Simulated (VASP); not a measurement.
# NiBi (P6_3/mmc) in VASP: single point with r2SCAN

Aim: the single point of NiBi with r2SCAN.

Everything below comes from runs of VASP 6.6.1. Logs are shortened: lines on timing, memory, paths and dates and some standing lists are left out, and cuts for length are marked.

## (1) The cell of the first run

The structure is hexagonal, space group P6_3/mmc (No. 194). Conventional cell: a = 4.118 Å, b = 4.118 Å, c = 5.244 Å, α = 90.00°, β = 90.00°, γ = 120.00°. Ni (site symmetry -3m) has 2 Ni at 2.62 Å and 6 Bi at 2.71 Å within 3.5 Å. Within 3.6 Å of Bi (site symmetry -6m2) lie 6 Ni at 2.71 Å and 6 Bi at 3.54 Å.

## (2) Single point, r2SCAN, collinear spin, ferromagnetic start

POSCAR

```
NiBi
1.0
    4.1179380196      0.0000000000      0.0000000000
   -2.0589690098      3.5662389361      0.0000000000
    0.0000000000      0.0000000000      5.2438096600
Ni Bi
2 2
Direct
    0.0000000000      0.0000000000      0.5000000000
    0.0000000000      0.0000000000      0.0000000000
    0.3333333300      0.6666666700      0.2500000000
    0.6666666700      0.3333333300      0.7500000000
```

INCAR.step1

```
SYSTEM = NiBi
  PREC = Accurate
  ENCUT = 520
  ISMEAR = 0
  SIGMA = 0.1
  LREAL = .False.
  LASPH = .True.
  NELM = 150
  ISPIN = 2
  MAGMOM = 2 2 0 0
  LMAXMIX = 4
  NBANDS = 37
  GGA = PE
  ALGO = Normal
  EDIFF = 1E-4
  LWAVE = .True.
  LCHARG = .False.
```

INCAR.step2

```
SYSTEM = NiBi
  PREC = Accurate
  ENCUT = 520
  EDIFF = 1E-7
  ISMEAR = 0
  SIGMA = 0.1
  LREAL = .False.
  LASPH = .True.
  NELM = 150
  ALGO = Normal
  ISIF = 2
  LWAVE = .False.
  LCHARG = .False.
  ISPIN = 2
  MAGMOM = 2 2 0 0
  LORBIT = 11
  LMAXMIX = 4
  METAGGA = R2SCAN
  LMIXTAU = .True.
  NBANDS = 37
  ISTART = 1
```

KPOINTS

```
Automatic mesh
0
Gamma
  6 6 4
  0 0 0
```

Potentials or basis: VASP PAW PBE potentials, release 64 (Ni, Bi_d).

The run is started by

```sh
$ cat potpaw_PBE.64/Ni/POTCAR potpaw_PBE.64/Bi_d/POTCAR > POTCAR
$ cp INCAR.step1 INCAR
$ mpirun -np 1 vasp_std > vasp.out
$ cp INCAR.step2 INCAR
$ mpirun -np 1 vasp_std > vasp.out
```

OUTCAR:

```text
SYSTEM = NiBi
   PREC = Accurate
   ENCUT = 520
   EDIFF = 1E-7
   ISMEAR = 0
   LREAL = .False.
   LASPH = .True.
   NELM = 150
   ISIF = 2
   ISPIN = 2
   LORBIT = 11
   METAGGA = R2SCAN
   ISTART = 1

 ion  position               nearest neighbor table
   1  0.000  0.000  0.500-   2 2.62   2 2.62   4 2.71   3 2.71   3 2.71   4 2.71   4 2.71   3 2.71

   2  0.000  0.000  0.000-   1 2.62   1 2.62   4 2.71   3 2.71   3 2.71   4 2.71   4 2.71   3 2.71

   3  0.333  0.667  0.250-   1 2.71   2 2.71   1 2.71   2 2.71   1 2.71   2 2.71   4 3.54   4 3.54
                             4 3.54   4 3.54   4 3.54   4 3.54
   4  0.667  0.333  0.750-   1 2.71   2 2.71   1 2.71   2 2.71   1 2.71   2 2.71   3 3.54   3 3.54
                             3 3.54   3 3.54   3 3.54   3 3.54

  LATTYP: Found a hexagonal cell.
 ALAT       =     4.1179380196
 C/A-ratio  =     1.2734066504

  Lattice vectors:

 A1 = (   4.1179380196,   0.0000000000,   0.0000000000)
 A2 = (  -2.0589690098,   3.5662389361,   0.0000000000)
 A3 = (   0.0000000000,   0.0000000000,   5.2438096600)

Analysis of symmetry for initial positions (statically):
=====================================================================
 Subroutine PRICEL returns:
 Original cell was already a primitive cell.

 Routine SETGRP: Setting up the symmetry group for a
 hexagonal supercell.

 Subroutine GETGRP returns: Found 24 space group operations
 (whereof 12 operations were pure point group operations)
 out of a pool of 24 trial point group operations.

The static configuration has the point symmetry D_3d.
 The point group associated with its full space group is D_6h.

Analysis of symmetry for dynamics (positions and initial velocities):
=====================================================================
 Subroutine PRICEL returns:
 Original cell was already a primitive cell.

 Routine SETGRP: Setting up the symmetry group for a
 hexagonal supercell.

 Subroutine GETGRP returns: Found 24 space group operations
 (whereof 12 operations were pure point group operations)
 out of a pool of 24 trial point group operations.

The dynamic configuration has the point symmetry D_3d.
 The point group associated with its full space group is D_6h.

Analysis of structural, dynamic, and magnetic symmetry:
=====================================================================
 Subroutine PRICEL returns:
 Original cell was already a primitive cell.

 Routine SETGRP: Setting up the symmetry group for a
 hexagonal supercell.

 Subroutine GETGRP returns: Found 24 space group operations
 (whereof 12 operations were pure point group operations)
 out of a pool of 24 trial point group operations.

The overall configuration has the point symmetry D_3d.
 The point group associated with its full space group is D_6h.

 Subroutine INISYM returns: Found 24 space group operations
 (whereof 12 operations are pure point group operations),
 and found     1 'primitive' translations

----------------------------------------------------------------------------------------

                                     Primitive cell

  volume of cell :      77.0082

  direct lattice vectors                    reciprocal lattice vectors
     4.117938020  0.000000000  0.000000000     0.242839983  0.140203730  0.000000000
    -2.058969010  3.566238936  0.000000000     0.000000000  0.280407459  0.000000000
     0.000000000  0.000000000  5.243809660     0.000000000  0.000000000  0.190701048

  length of vectors
     4.117938020  4.117938020  5.243809660     0.280407459  0.280407459  0.190701048

  position of ions in fractional coordinates (direct lattice)
     0.000000000  0.000000000  0.500000000
     0.000000000  0.000000000  0.000000000
     0.333333330  0.666666670  0.250000000
     0.666666670  0.333333330  0.750000000

  ion indices of the primitive-cell ions
   primitive index   ion index
                 1           1
                 2           2
                 3           3
                 4           4

----------------------------------------------------------------------------------------

 KPOINTS: Automatic mesh

Automatic generation of k-mesh.
 Grid dimensions read from file:
 generate k-points for:    6    6    4

[... 21 lines left out ...]
  0.166667  0.000000  0.000000      6.000000
  0.333333 -0.000000  0.000000      6.000000
  0.500000  0.000000  0.000000      3.000000
  0.166667  0.166667  0.000000      6.000000
  0.333333  0.166667  0.000000     12.000000
[... 13 lines left out ...]
  0.333333  0.166667  0.500000     12.000000
  0.333333  0.333333  0.500000      2.000000
   k-points           NKPTS =     21   k-points in BZ     NKDIM =     21   number of bands    NBANDS=     37
   number of dos      NEDOS =    301   number of ions     NIONS =      4
   total plane-waves  NPLWV =  40960
   dimension x,y,z NGX =    32 NGY =   32 NGZ =   40
   dimension x,y,z NGXF=    64 NGYF=   64 NGZF=   80
   ions per type =               2   2
   NGX,Y,Z   is equivalent  to a cutoff of  12.92, 12.92, 12.68 a.u.
   NGXF,Y,Z  is equivalent  to a cutoff of  25.84, 25.84, 25.36 a.u.
 SYSTEM =  NiBi
   PREC   = accura    normal or accurate (medium, high low for compatibility)
   ISTART =      1    job   : 0-new  1-cont  2-samecut
   ICHARG =      0    charge: 1-file 2-atom 10-const
   ISPIN  =      2    spin polarized calculation?
   LNONCOLLINEAR =      F non collinear calculations
   LSORBIT =      F    spin-orbit coupling
   LASPH  =      T    aspherical Exc in radial PAW
   ENCUT  =  520.0 eV  38.22 Ry    6.18 a.u.   7.66  7.66  9.75*2*pi/ulx,y,z
   NELM   =    150;   NELMIN=  2; NELMDL=  0     # of ELM steps
   EDIFF  = 0.1E-06   stopping-criterion for ELM
   LREAL  =      F    real-space projection
   EDIFFG = 0.1E-05   stopping-criterion for IOM
   NSW    =      0    number of steps for IOM
   IBRION =     -1    ionic relax: 0-MD 1-quasi-New 2-CG
   NFREE  =      0    steps in history (QN), initial steepest desc. (CG)
   ISIF   =      2    stress and relaxation
   ISYM   =      2    0-nonsym 1-usesym 2-fastsym
   POTIM  = 0.5000    time-step for ionic-motion
   TEBEG  =    0.0;   TEEND  =   0.0 temperature during run
   PSTRESS=    0.0 pullay stress
   NELECT =      50.0000    total number of electrons
   NUPDOWN=      -1.0000    fix difference up-down
   EMIN   =  10.00;   EMAX   =-10.00  energy-range for DOS
   EFERMI =   0.00;   METHOD = LEGACY
   ISMEAR =     0;   SIGMA  =   0.10  broadening in eV -4-tet -1-fermi 0-gaus
   EFERMI_NEDOS =   21; number of points for ismear=-14 and -15
   IALGO  =     38    algorithm
   IMIX   =      4    mixing-type and parameters
     AMIX     =   0.40;   BMIX     =  1.00
     AMIX_MAG =   1.60;   BMIX_MAG =  1.00
  volume/ion in A,a.u.               =      19.25       129.92
  Fermi-wavevector in a.u.,A,eV,Ry     =   1.417596  2.678868 27.341970  2.009578
  Thomas-Fermi vector in A             =   2.538810
   LORBIT       =     11    0 simple, 1 ext, 2 COOP (PROOUT), +10 PAW based schemes
   METAGGA = R2SCAN    functional components
   LHFCALC =     F    Hartree Fock is set to
   AEXX    =    0.0000 exact exchange contribution
   IVDW    =     0    specifies the selected vdW correction
   LEPSILON=     F    determine dielectric tensor
   LRPA    =     F    only Hartree local field effects (RPA)
 spin polarized calculation
 Gauss-broadening in eV      SIGMA  =   0.10
  energy-cutoff  :      520.00
  volume of cell :       77.01
 maximum number of plane-waves:      2108
 NGX is ok and might be reduce to    32
   NGX = 15   NGY = 15   NGZ = 19

 number of electron      49.9999988 magnetization      -0.0001153

 number of electron      49.9999988 magnetization       0.0000315

 Free energy of the ion-electron system (eV)
  ---------------------------------------------------
  ext. energy  EPLUGINS =         0.00000000
  ---------------------------------------------------
  free energy    TOTEN  =      -140.83074329 eV

  energy without entropy =     -140.81408306  energy(sigma->0) =     -140.82241318

 E-fermi :   9.1302     XC(G=0): -12.3764

 val. band max:        9.0916522382   @ k =   0.3333  -0.0000   0.0000
 cond. band min:       9.1346074351   @ k =   0.1667   0.0000   0.0000
 fundamental gap:      0.0429551969
 Fermi energy:         9.1301881137

 spin component 1

 k-point     1 :       0.0000    0.0000    0.0000
  band No.  band energies     occupation
      1     -14.4047      1.00000
      2     -14.4047      1.00000
      3     -14.3586      1.00000
      4     -14.3164      1.00000
      5     -14.3164      1.00000
      6     -14.3116      1.00000
[... 829 lines left out ...]
     36      18.6594      0.00000
     37      19.6560      0.00000
 Fermi energy:         9.1301881137

 spin component 2

 k-point     1 :       0.0000    0.0000    0.0000
  band No.  band energies     occupation
      1     -14.4047      1.00000
      2     -14.4047      1.00000
      3     -14.3586      1.00000
      4     -14.3164      1.00000
      5     -14.3164      1.00000
      6     -14.3116      1.00000
[... 829 lines left out ...]
     36      18.6594      0.00000
     37      19.6561      0.00000

------------------------ aborting loop because EDIFF is reached ----------------------------------------

  FORCE on cell =-STRESS in cart. coord.  units (eV):
  Direction    XX          YY          ZZ          XY          YZ          ZX
  --------------------------------------------------------------------------------------
  -------------------------------------------------------------------------------------
  Total        0.1118052      0.1118052      0.2949677      0.0000000      0.0000000      0.0000000
  in kB        2.3261375      2.3261375      6.1368829      0.0000000      0.0000000      0.0000000
  external PRESSURE =       3.5963860 kB  Pullay stress =       0.0000000 kB

 VOLUME and BASIS-vectors are now :
 -----------------------------------------------------------------------------
  energy-cutoff  :      520.00
  volume of cell :       77.01
      direct lattice vectors                 reciprocal lattice vectors
     4.117938020  0.000000000  0.000000000     0.242839983  0.140203730  0.000000000
    -2.058969010  3.566238936  0.000000000     0.000000000  0.280407459  0.000000000
     0.000000000  0.000000000  5.243809660     0.000000000  0.000000000  0.190701048

 POSITION                                       TOTAL-FORCE (eV/Angst)
 -----------------------------------------------------------------------------------
      0.00000      0.00000      2.62190        -0.000000      0.000000      0.000000
      0.00000      0.00000      0.00000        -0.000000      0.000000      0.000000
     -0.00000      2.37749      1.31095         0.000000      0.000000      0.000000
      2.05897      1.18875      3.93286        -0.000000     -0.000000     -0.000000
 -----------------------------------------------------------------------------------
    total drift:                                0.000000     -0.000000     -0.000000

  FREE ENERGIE OF THE ION-ELECTRON SYSTEM (eV)
  ---------------------------------------------------
  free  energy   TOTEN  =      -140.8307432902 eV

  energy  without entropy=     -140.8140830625  energy(sigma->0) =     -140.82241318

 total charge

# of ion       s       p       d       tot
------------------------------------------
    1        0.441   0.403   8.474   9.318
    2        0.441   0.403   8.474   9.318
    3        1.442   1.468   9.948  12.858
    4        1.442   1.468   9.948  12.858
--------------------------------------------------
tot          3.767   3.741  36.844  44.352

 magnetization (x)

# of ion       s       p       d       tot
------------------------------------------
    1       -0.000  -0.000   0.000   0.000
    2       -0.000  -0.000   0.000   0.000
    3       -0.000   0.000  -0.000   0.000
    4       -0.000   0.000  -0.000   0.000
--------------------------------------------------
tot         -0.000   0.000   0.000   0.000
```

Run time: 3.1 min. Hardware: 1 thread of Intel Xeon 6975P-C (Granite Rapids), shared host; peak memory 0.29 GiB.

Results:

```
Free energy                                           : -140.8307 eV
Pressure                                              : 0.4 GPa
Band gap on the k mesh                                : zero (filled and empty bands overlap)
Net moment                                            : 0.00 μB per cell
Valence electrons inside the program's atomic spheres : Ni 9.32; Bi 12.86
```

Stress tensor (GPa, compression positive):
```
0.23 0.00 0.00
0.00 0.23 0.00
0.00 0.00 0.61
```

Caveat: the PAW data sets were made with another functional, which shifts forces and pressure a little; spin-orbit coupling is left out, which moves the levels of the heavy elements.
